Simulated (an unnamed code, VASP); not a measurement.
**ZrO2 (amorphous ZrO2) in two plane-wave programs**

Aim: how closely do two programs agree when they are given the same cell, functional and k mesh? Of the first pair: The structure shown is the start of the unnamed-code relaxation below; VASP solves that cell, so the two are compared at the walk's first step.

Calculated with the unnamed code; plane waves, with VASP 6.6.1 beside it; PBE.

**1. The structure**

The cell holds 84 atoms: 28 Zr and 56 O. Its edges and angles: a = 10.328 Å, b = 10.328 Å, c = 10.328 Å, α = 90.0°, β = 90.0°, γ = 90.0°. 84 atoms (28 Zr, 56 O) packed at random and pushed apart as soft spheres at 5.2 g/cm^3; MD (Langevin at fixed volume unless said) with the MACE-MP-0b2 small potential (Batatia et al., arXiv:2401.00096), steps of 2 fs: 0.7 ps at 3400 K, 3400 to 2040 K in 0.7 ps, 2040 to 300 K in 2 ps; then atoms relaxed.

**2. The unnamed code: relaxation, PBE**

The unnamed code runs on its default PAW (the set named soft_2) files.

The two programs are compared at the cell with which this relaxation starts, whose forces are those of its first step.

input.yaml reads:

```yaml
crystal:
  lattice:
    - [10.32834, 0.0, 0.0]
    - [0.0, 10.32834, 0.0]
    - [0.0, 0.0, 10.32834]
  atoms:
    - { symbol: Zr, position: [0.50931, 0.47304, 0.04288] }
    - { symbol: Zr, position: [0.79735, 0.94791, 0.31339] }
    - { symbol: Zr, position: [0.92384, 0.39586, 0.58291] }
    - { symbol: Zr, position: [0.12453, 0.73131, 0.6723] }
    - { symbol: Zr, position: [0.29908, 0.03283, 0.09264] }
    - { symbol: Zr, position: [0.79747, 0.39544, 0.19034] }
    - { symbol: Zr, position: [0.1272, 0.24235, 0.87263] }
    - { symbol: Zr, position: [0.67854, 0.82152, 0.98668] }
    - { symbol: Zr, position: [0.57357, 0.16125, 0.252] }
    - { symbol: Zr, position: [0.95001, 0.96967, 0.90632] }
    - { symbol: Zr, position: [0.63595, 0.17034, 0.58287] }
    - { symbol: Zr, position: [0.81452, 0.68058, 0.44487] }
    - { symbol: Zr, position: [0.92424, 0.60021, 0.9228] }
    - { symbol: Zr, position: [0.28249, 0.0255, 0.70753] }
    - { symbol: Zr, position: [0.32024, 0.70931, 0.92478] }
    - { symbol: Zr, position: [0.25789, 0.28772, 0.43533] }
    - { symbol: Zr, position: [0.04127, 0.79017, 0.14476] }
    - { symbol: Zr, position: [0.96463, 0.00543, 0.58248] }
    - { symbol: Zr, position: [0.81613, 0.28353, 0.86685] }
    - { symbol: Zr, position: [0.26353, 0.96312, 0.39355] }
    - { symbol: Zr, position: [0.54304, 0.07868, 0.8836] }
    - { symbol: Zr, position: [0.02377, 0.13775, 0.19923] }
    - { symbol: Zr, position: [0.65133, 0.55754, 0.73559] }
    - { symbol: Zr, position: [0.13191, 0.4577, 0.12] }
    - { symbol: Zr, position: [0.56933, 0.45434, 0.43664] }
    - { symbol: Zr, position: [0.27952, 0.59826, 0.37083] }
    - { symbol: Zr, position: [0.36608, 0.43628, 0.73622] }
    - { symbol: Zr, position: [0.5091, 0.79235, 0.24909] }
    - { symbol: O, position: [0.90378, 0.76352, 0.28427] }
    - { symbol: O, position: [0.66091, 0.06409, 0.41224] }
    - { symbol: O, position: [0.91273, 0.98069, 0.15001] }
    - { symbol: O, position: [0.11716, 0.9677, 0.01272] }
    - { symbol: O, position: [0.92728, 0.55266, 0.1083] }
    - { symbol: O, position: [0.93263, 0.59393, 0.58263] }
    - { symbol: O, position: [0.25545, 0.27734, 0.72385] }
    - { symbol: O, position: [0.34609, 0.83359, 0.08013] }
    - { symbol: O, position: [0.35619, 0.78851, 0.38478] }
    - { symbol: O, position: [0.85525, 0.8674, 0.50671] }
    - { symbol: O, position: [0.31896, 0.53492, 0.04304] }
    - { symbol: O, position: [0.80782, 0.09755, 0.64388] }
    - { symbol: O, position: [0.08562, 0.06707, 0.76363] }
    - { symbol: O, position: [0.42559, 0.99938, 0.272] }
    - { symbol: O, position: [0.97273, 0.28426, 0.73605] }
    - { symbol: O, position: [0.98856, 0.33459, 0.21133] }
    - { symbol: O, position: [0.4539, 0.35657, 0.90062] }
    - { symbol: O, position: [0.52137, 0.88069, 0.89034] }
    - { symbol: O, position: [0.57447, 0.67194, 0.08731] }
    - { symbol: O, position: [0.72976, 0.41408, 4.0e-05] }
    - { symbol: O, position: [0.54569, 0.40612, 0.64589] }
    - { symbol: O, position: [0.47972, 0.59025, 0.3215] }
    - { symbol: O, position: [0.15672, 0.91161, 0.56428] }
    - { symbol: O, position: [0.48669, 0.13131, 0.07116] }
    - { symbol: O, position: [0.65284, 0.22206, 0.7933] }
    - { symbol: O, position: [0.49982, 0.25982, 0.42062] }
    - { symbol: O, position: [0.89151, 0.79376, 0.99881] }
    - { symbol: O, position: [0.96202, 0.07164, 0.38924] }
    - { symbol: O, position: [0.05703, 0.42625, 0.92945] }
    - { symbol: O, position: [0.97149, 0.84618, 0.74274] }
    - { symbol: O, position: [0.29495, 0.11139, 0.52522] }
    - { symbol: O, position: [0.64942, 0.61901, 0.55527] }
    - { symbol: O, position: [0.11064, 0.68889, 0.95843] }
    - { symbol: O, position: [0.94592, 0.17239, 0.96976] }
    - { symbol: O, position: [0.34918, 0.45805, 0.51413] }
    - { symbol: O, position: [0.65093, 0.92417, 0.16285] }
    - { symbol: O, position: [0.76705, 0.19686, 0.21206] }
    - { symbol: O, position: [0.15822, 0.65811, 0.50253] }
    - { symbol: O, position: [0.1807, 0.2324, 0.06509] }
    - { symbol: O, position: [0.21366, 0.14516, 0.2877] }
    - { symbol: O, position: [0.57615, 0.37013, 0.20628] }
    - { symbol: O, position: [0.48777, 0.06815, 0.68613] }
    - { symbol: O, position: [0.75523, 0.51292, 0.34201] }
    - { symbol: O, position: [0.66121, 0.79323, 0.36781] }
    - { symbol: O, position: [0.324, 0.08187, 0.89424] }
    - { symbol: O, position: [0.07885, 0.33085, 0.48663] }
    - { symbol: O, position: [0.27643, 0.83357, 0.76862] }
    - { symbol: O, position: [0.74363, 0.00428, 0.91178] }
    - { symbol: O, position: [0.82525, 0.46488, 0.77318] }
    - { symbol: O, position: [0.1477, 0.63462, 0.22112] }
    - { symbol: O, position: [0.23475, 0.58382, 0.76166] }
    - { symbol: O, position: [0.14998, 0.91983, 0.24482] }
    - { symbol: O, position: [0.25342, 0.41137, 0.277] }
    - { symbol: O, position: [0.74469, 0.68292, 0.85514] }
    - { symbol: O, position: [0.48295, 0.59821, 0.84015] }
    - { symbol: O, position: [0.74784, 0.33325, 0.51763] }
kpoints:
  mp_grid: { grid: [1, 1, 1] }
hamiltonian:
  xc: pbe
scf:
  occupations: { method: fermi_dirac, width: 0.025 }
output:
  forces: true
relax:
  f_tol: 0.04
  max_steps: 250
  cell: {}
```

Run with:

```
$ dft run input.yaml --threads 4 --pin off --max-ram 8192MiB --backend cpu --events-out ev --progress --plain --runs-dir out
```

Numbers of over 12 decimals in the logs are rounded to 6 here.

Log:

```text
Engine: dft, x86_64-unknown-linux-gnu
Pseudopotentials: kind: paw
Pseudopotential: Zr, paw, valence charge 12, recommended cutoff 420 eV (normal), Zr.paw
Pseudopotential: O, paw, valence charge 6, recommended cutoff 420 eV (normal), O.paw
Functional definition: PBE
  parameter kappa = 0.804
  parameter beta = 0.066725
  exchange = pbe_x(kappa = kappa, mu = beta*pi^2/3)
  correlation = pbe_c(beta = beta)
Crystal: 84 atoms, lattice volume = 1101.772 Å³
Basis set: ecut = 420 eV, 21559 PW (Γ), exchange–correlation on 144×144×144 points (8 copies of the dense FFT grid, shifted against one another)
Bands: 420, of which v1, the nominal top of the filled ones, is band 336 counted from 1 (335 counted from 0)
Symmetry: 1 space group operations
Space group: P1 (ITA 1), of the structure as read, at distance tolerance 1.0e-4 Å
k-points: 1
Non-local potential: Zr, projectors of the file, l = 0: 3, l = 1: 2, l = 2: 2, l = 3: 2
Non-local potential: O, projectors of the file, l = 0: 2, l = 1: 2, l = 2: 1
PAW form: soft (Blöchl's): semilocal exchange-correlation on the pseudo side does not see the compensation charge
PAW one-centre angular grid: Zr, 590 points (default); XC on 64 Gauss nodes
PAW one-centre angular grid: O, 110 points (default); XC on 64 Gauss nodes
Initial density: superposition of atomic densities (neutral atoms: chi_scale 0, normalization atom), corrected by the library's trained network
Initial wavefunctions: pseudopotential atomic-orbital guess
Functional: x = pbe(κ = 0.804, μ = 0.219515), c = pbe(β = 0.066725)
SCF iter   1: F=—  HF=-149055.121238 eV  |F-HF|=—  |Δ(HF+E_count)|=         —  Δρ=4.10e-3  dr2=1.61e-1  ethr=1.77e-3  ⟨swp⟩=5.0  Hψ=1544  notcnv=0  defer=57
preconditioner: auto → Resta (q_TF=auto, 2.512 Å⁻¹)  ε∞=3.9  [insulator: Δε(μ)=3.154 eV  Ē_g=16.258 eV  σ=0.025 eV  W_gap=1.00  n_scr=304 (ndim 8)  ℏωp=27.8 eV  f_vac=0.067  D(μ)=0.00/eV (n_scr^D=0)  ε∞_Penn≈3.9]
SCF iter   2: F=—  HF=-149055.103581 eV  |F-HF|=—  |Δ(HF+E_count)|=   1.77e-2  Δρ=2.19e-3  dr2=2.93e-2  ethr=2.40e-5  ⟨swp⟩=2.0  Hψ=824  notcnv=0  defer=79
SCF iter   3: F=—  HF=-149055.107626 eV  |F-HF|=—  |Δ(HF+E_count)|=   4.04e-3  Δρ=1.02e-3  dr2=9.38e-3  ethr=4.36e-6  ⟨swp⟩=2.0  Hψ=536  notcnv=0  defer=79
SCF iter   4: F=—  HF=-149055.109109 eV  |F-HF|=—  |Δ(HF+E_count)|=   1.48e-3  Δρ=2.54e-4  dr2=6.47e-4  ethr=1.40e-6  ⟨swp⟩=2.0  Hψ=520  notcnv=0  defer=79
SCF iter   5: F=—  HF=-149055.109485 eV  |F-HF|=—  |Δ(HF+E_count)|=   3.76e-4  Δρ=1.54e-4  dr2=2.41e-4  ethr=9.63e-8  ⟨swp⟩=2.0  Hψ=565  notcnv=0  defer=79
SCF iter   6: F=—  HF=-149055.109462 eV  |F-HF|=—  |Δ(HF+E_count)|=   2.34e-5  Δρ=5.46e-5  dr2=2.94e-5  ethr=3.58e-8  ⟨swp⟩=2.0  Hψ=565  notcnv=0  defer=79
SCF iter   7: F=—  HF=-149055.111617 eV  |F-HF|=—  |Δ(HF+E_count)|=   2.16e-3  Δρ=1.80e-5  dr2=3.95e-6  ethr=4.37e-9  ⟨swp⟩=2.0  Hψ=738  notcnv=0  defer=79
SCF iter   8: F=—  HF=-149055.111620 eV  |F-HF|=—  |Δ(HF+E_count)|=   2.66e-6  Δρ=1.32e-5  dr2=1.90e-6  ethr=5.88e-10  ⟨swp⟩=2.0  Hψ=565  notcnv=0  defer=79
SCF iter   9: F=—  HF=-149055.111620 eV  |F-HF|=—  |Δ(HF+E_count)|=   1.56e-7  Δρ=2.67e-6  dr2=1.12e-7  ethr=2.83e-10  ⟨swp⟩=2.0  Hψ=565  notcnv=0  defer=79
SCF iter  10: F=-149055.111620 eV  HF=-149055.111620 eV  |F-HF|=2.33e-8  |Δ(HF+E_count)|=   9.74e-8  Δρ=2.03e-6  dr2=4.99e-8  ethr=1.49e-11  ⟨swp⟩=4.0  Hψ=1264  notcnv=0
SCF 1 converged in 10 iterations: F = -149055.111620 eV  dr2 = 4.99e-8
  greatest PAW one-centre occupation: 0.995 electrons in one spin orbital (limit 2), on the Zr atom at site 2 (counted from 0), in its partial waves of l = 0
relax step   1: F+E_penalty+E_count = -149055.11162006 eV  Δ(F+E_penalty+E_count) = +0.000e0 eV  max|allowed force component| = 6.183e-1 eV/Å  Δτ_max = 0.0000 Å  P = -2.526 GPa  Ω = 1101.772 Å³  (10 SCF iters, dr2 threshold 1.00e-7 eV, accepted)
Crystal: 84 atoms, lattice volume = 1090.620 Å³
Basis set: ecut = 420 eV, 21303 PW (Γ), exchange–correlation on 144×144×144 points (8 copies of the dense FFT grid, shifted against one another)
Initial density: handed on by an earlier stage of this run
Initial wavefunctions: those handed on with the density
iter 1 solved again at ethr=4.01e-5 eV; its pass at ethr=3.10e-3 eV (dr2=2.69e-1 eV) is discarded
SCF iter   1: F=—  HF=-149055.440737 eV  |F-HF|=—  |Δ(HF+E_count)|=         —  Δρ=6.46e-3  dr2=2.82e-1  ethr=4.01e-5  ⟨swp⟩=7.0  Hψ=1990  notcnv=0  defer=1
preconditioner: auto → Resta (q_TF=auto, 2.517 Å⁻¹)  ε∞=3.9  [insulator: Δε(μ)=3.401 eV  Ē_g=16.348 eV  σ=0.025 eV  W_gap=1.00  n_scr=278 (ndim 8)  ℏωp=27.9 eV  f_vac=0.066  D(μ)=0.00/eV (n_scr^D=0)  ε∞_Penn≈3.9]
SCF iter   2: F=—  HF=-149055.399966 eV  |F-HF|=—  |Δ(HF+E_count)|=   4.08e-2  Δρ=3.20e-3  dr2=6.46e-2  ethr=4.01e-5  ⟨swp⟩=2.0  Hψ=660  notcnv=0  defer=76
[...]
atom  62  O      0.00203817    -0.00240719    -0.00908695
  atom  63  O     -0.00484295     0.00426604    -0.00087270
  atom  64  O     -0.00049961    -0.00077783     0.00246774
  atom  65  O     -0.00610603    -0.00009761    -0.00112495
  atom  66  O     -0.00899842     0.00563539     0.00609787
  atom  67  O      0.00018197     0.00050342    -0.00025152
  atom  68  O      0.00573136     0.00208824     0.00299724
  atom  69  O     -0.00087506    -0.00066967     0.00091832
  atom  70  O     -0.00315899     0.00228800     0.00192414
  atom  71  O      0.00027625     0.01337550     0.00939327
  atom  72  O      0.00023852    -0.00140907    -0.00084698
  atom  73  O     -0.00207423    -0.00115131    -0.00297138
  atom  74  O     -0.00910713     0.00324798     0.00637821
  atom  75  O     -0.01065917     0.00514648    -0.00116443
  atom  76  O      0.00525544    -0.00215319    -0.00166849
  atom  77  O     -0.00096282    -0.00264750     0.00548100
  atom  78  O     -0.00019290    -0.00033862    -0.00128106
  atom  79  O     -0.00848403     0.00765785     0.00742612
  atom  80  O     -0.00163019    -0.00419492    -0.00305484
  atom  81  O     -0.00394761    -0.00077929     0.00045659
  atom  82  O      0.00365365    -0.00243614     0.00123187
  atom  83  O     -0.00242118    -0.00347047     0.00274915
  atom  84  O      0.00515966     0.00260775     0.00448891
  max |Σ_I F_I| component: 9.94e-6 eV/Å
--- Stress (GPa, compression-positive) ---
       -0.020384       0.003926       0.000026
        0.003926      -0.022734       0.005807
        0.000026       0.005807      -0.017107
  P = ⅓ Tr σ = -0.0201 GPa (-0.201 kbar)
--- Relaxed structure (30 steps of the walk, 25 accepted, 4 SCFs on fresh bases) ---
  F+E_penalty+E_count = -149056.59790213 eV   max|allowed force component| = 3.303e-2 eV/Å   (the final SCF, on the basis selected at the relaxed cell)
  cell:  # Å, volume = 1108.7084 Å³
    - [9.840142, -0.106184, -0.139192]
    - [-0.106184, 10.394201, 0.159557]
    - [-0.139192, 0.159557, 10.845458]
  atoms:
    - { symbol: Zr, position: [0.488414, 0.464160, 0.016797] }
    - { symbol: Zr, position: [0.794264, 0.934031, 0.305957] }
    - { symbol: Zr, position: [0.919847, 0.390062, 0.601071] }
    - { symbol: Zr, position: [0.123158, 0.737055, 0.662472] }
    - { symbol: Zr, position: [0.306129, 0.024461, 0.079961] }
    - { symbol: Zr, position: [0.795928, 0.407589, 0.190471] }
    - { symbol: Zr, position: [0.156638, 0.232048, 0.880993] }
    - { symbol: Zr, position: [0.677355, 0.809343, 0.989290] }
    - { symbol: Zr, position: [0.566355, 0.176833, 0.234801] }
    - { symbol: Zr, position: [0.959808, 0.963507, 0.888392] }
    - { symbol: Zr, position: [0.616437, 0.150058, 0.547813] }
    - { symbol: Zr, position: [0.827870, 0.671980, 0.434930] }
    - { symbol: Zr, position: [0.923556, 0.592848, 0.942250] }
    - { symbol: Zr, position: [0.287998, 0.040503, 0.693433] }
    - { symbol: Zr, position: [0.326280, 0.728520, 0.927756] }
    - { symbol: Zr, position: [0.252543, 0.288437, 0.457236] }
    - { symbol: Zr, position: [0.048139, 0.801641, 0.140747] }
    - { symbol: Zr, position: [0.950773, 0.00199458, 0.572681] }
    - { symbol: Zr, position: [0.844947, 0.303107, 0.889340] }
    - { symbol: Zr, position: [0.269973, 0.974979, 0.385353] }
    - { symbol: Zr, position: [0.559723, 0.072469, 0.880763] }
    - { symbol: Zr, position: [0.019650, 0.139512, 0.213352] }
    - { symbol: Zr, position: [0.653960, 0.570269, 0.735150] }
    - { symbol: Zr, position: [0.132342, 0.481791, 0.137525] }
    - { symbol: Zr, position: [0.569151, 0.458084, 0.465232] }
    - { symbol: Zr, position: [0.278274, 0.607016, 0.380586] }
    - { symbol: Zr, position: [0.343364, 0.440134, 0.727549] }
    - { symbol: Zr, position: [0.512134, 0.756907, 0.234825] }
    - { symbol: O, position: [0.919825, 0.769284, 0.289734] }
    - { symbol: O, position: [0.646930, 0.059730, 0.390309] }
    - { symbol: O, position: [0.911978, 0.981808, 0.154605] }
    - { symbol: O, position: [0.126655, 0.930625, -0.00743379] }
    - { symbol: O, position: [0.932983, 0.568369, 0.128711] }
    - { symbol: O, position: [0.948639, 0.581556, 0.568372] }
    - { symbol: O, position: [0.266065, 0.259972, 0.686063] }
    - { symbol: O, position: [0.351830, 0.821538, 0.089325] }
    - { symbol: O, position: [0.363635, 0.802817, 0.355827] }
    - { symbol: O, position: [0.854068, 0.854018, 0.504049] }
    - { symbol: O, position: [0.324075, 0.542774, 0.064333] }
    - { symbol: O, position: [0.791992, 0.094662, 0.629312] }
    - { symbol: O, position: [0.090765, 0.070450, 0.760929] }
    - { symbol: O, position: [0.404383, 1.046670, 0.255939] }
    - { symbol: O, position: [0.994882, 0.299916, 0.754420] }
    - { symbol: O, position: [0.990890, 0.337521, 0.202231] }
    - { symbol: O, position: [0.344080, 0.356028, 0.902978] }
    - { symbol: O, position: [0.504941, 0.863006, 0.900269] }
    - { symbol: O, position: [0.573994, 0.649883, 0.080249] }
    - { symbol: O, position: [0.759215, 0.439365, 0.00219226] }
    - { symbol: O, position: [0.538632, 0.420340, 0.667216] }
    - { symbol: O, position: [0.479720, 0.579776, 0.332476] }
    - { symbol: O, position: [0.160055, 0.944156, 0.558090] }
    - { symbol: O, position: [0.504244, 0.120092, 0.057275] }
[...]
- { symbol: O, position: [0.827352, 0.473951, 0.771636] }
    - { symbol: O, position: [0.158187, 0.652876, 0.230307] }
    - { symbol: O, position: [0.205238, 0.580002, 0.747458] }
    - { symbol: O, position: [0.157864, 0.952858, 0.225209] }
    - { symbol: O, position: [0.231482, 0.423700, 0.303726] }
    - { symbol: O, position: [0.742387, 0.677711, 0.864819] }
    - { symbol: O, position: [0.472205, 0.581666, 0.842949] }
    - { symbol: O, position: [0.730901, 0.328010, 0.539066] }
```

The job ended after 4.8 min (4 threads of Intel Xeon at 2.60GHz (Ice Lake), shared host; peak memory 1.7 GiB).

In the SCF lines HF is the Harris–Foulkes energy and dr2 the Hartree energy of the density residual, in eV; the loop may stop once dr2 is under the threshold and the program's other checks hold. Hψ counts applications of the Hamiltonian.

(Continued in part 2 of 2.)

[Lines on the potential files, build, host, timing and source positions are cut from VASP's logs without a mark.]

[Logs are printed without paths, hosts, clocks, repeated set-up lines and the standing remarks that a program may print on its own settings, such as how far it seeks lower states.]

[Hosts, paths, dates, database ids (printed as entryN), source tags and the programs' standing remarks are cut or masked in the printed files.]

[VASP runs that did not converge can be left out without a line of their own.]
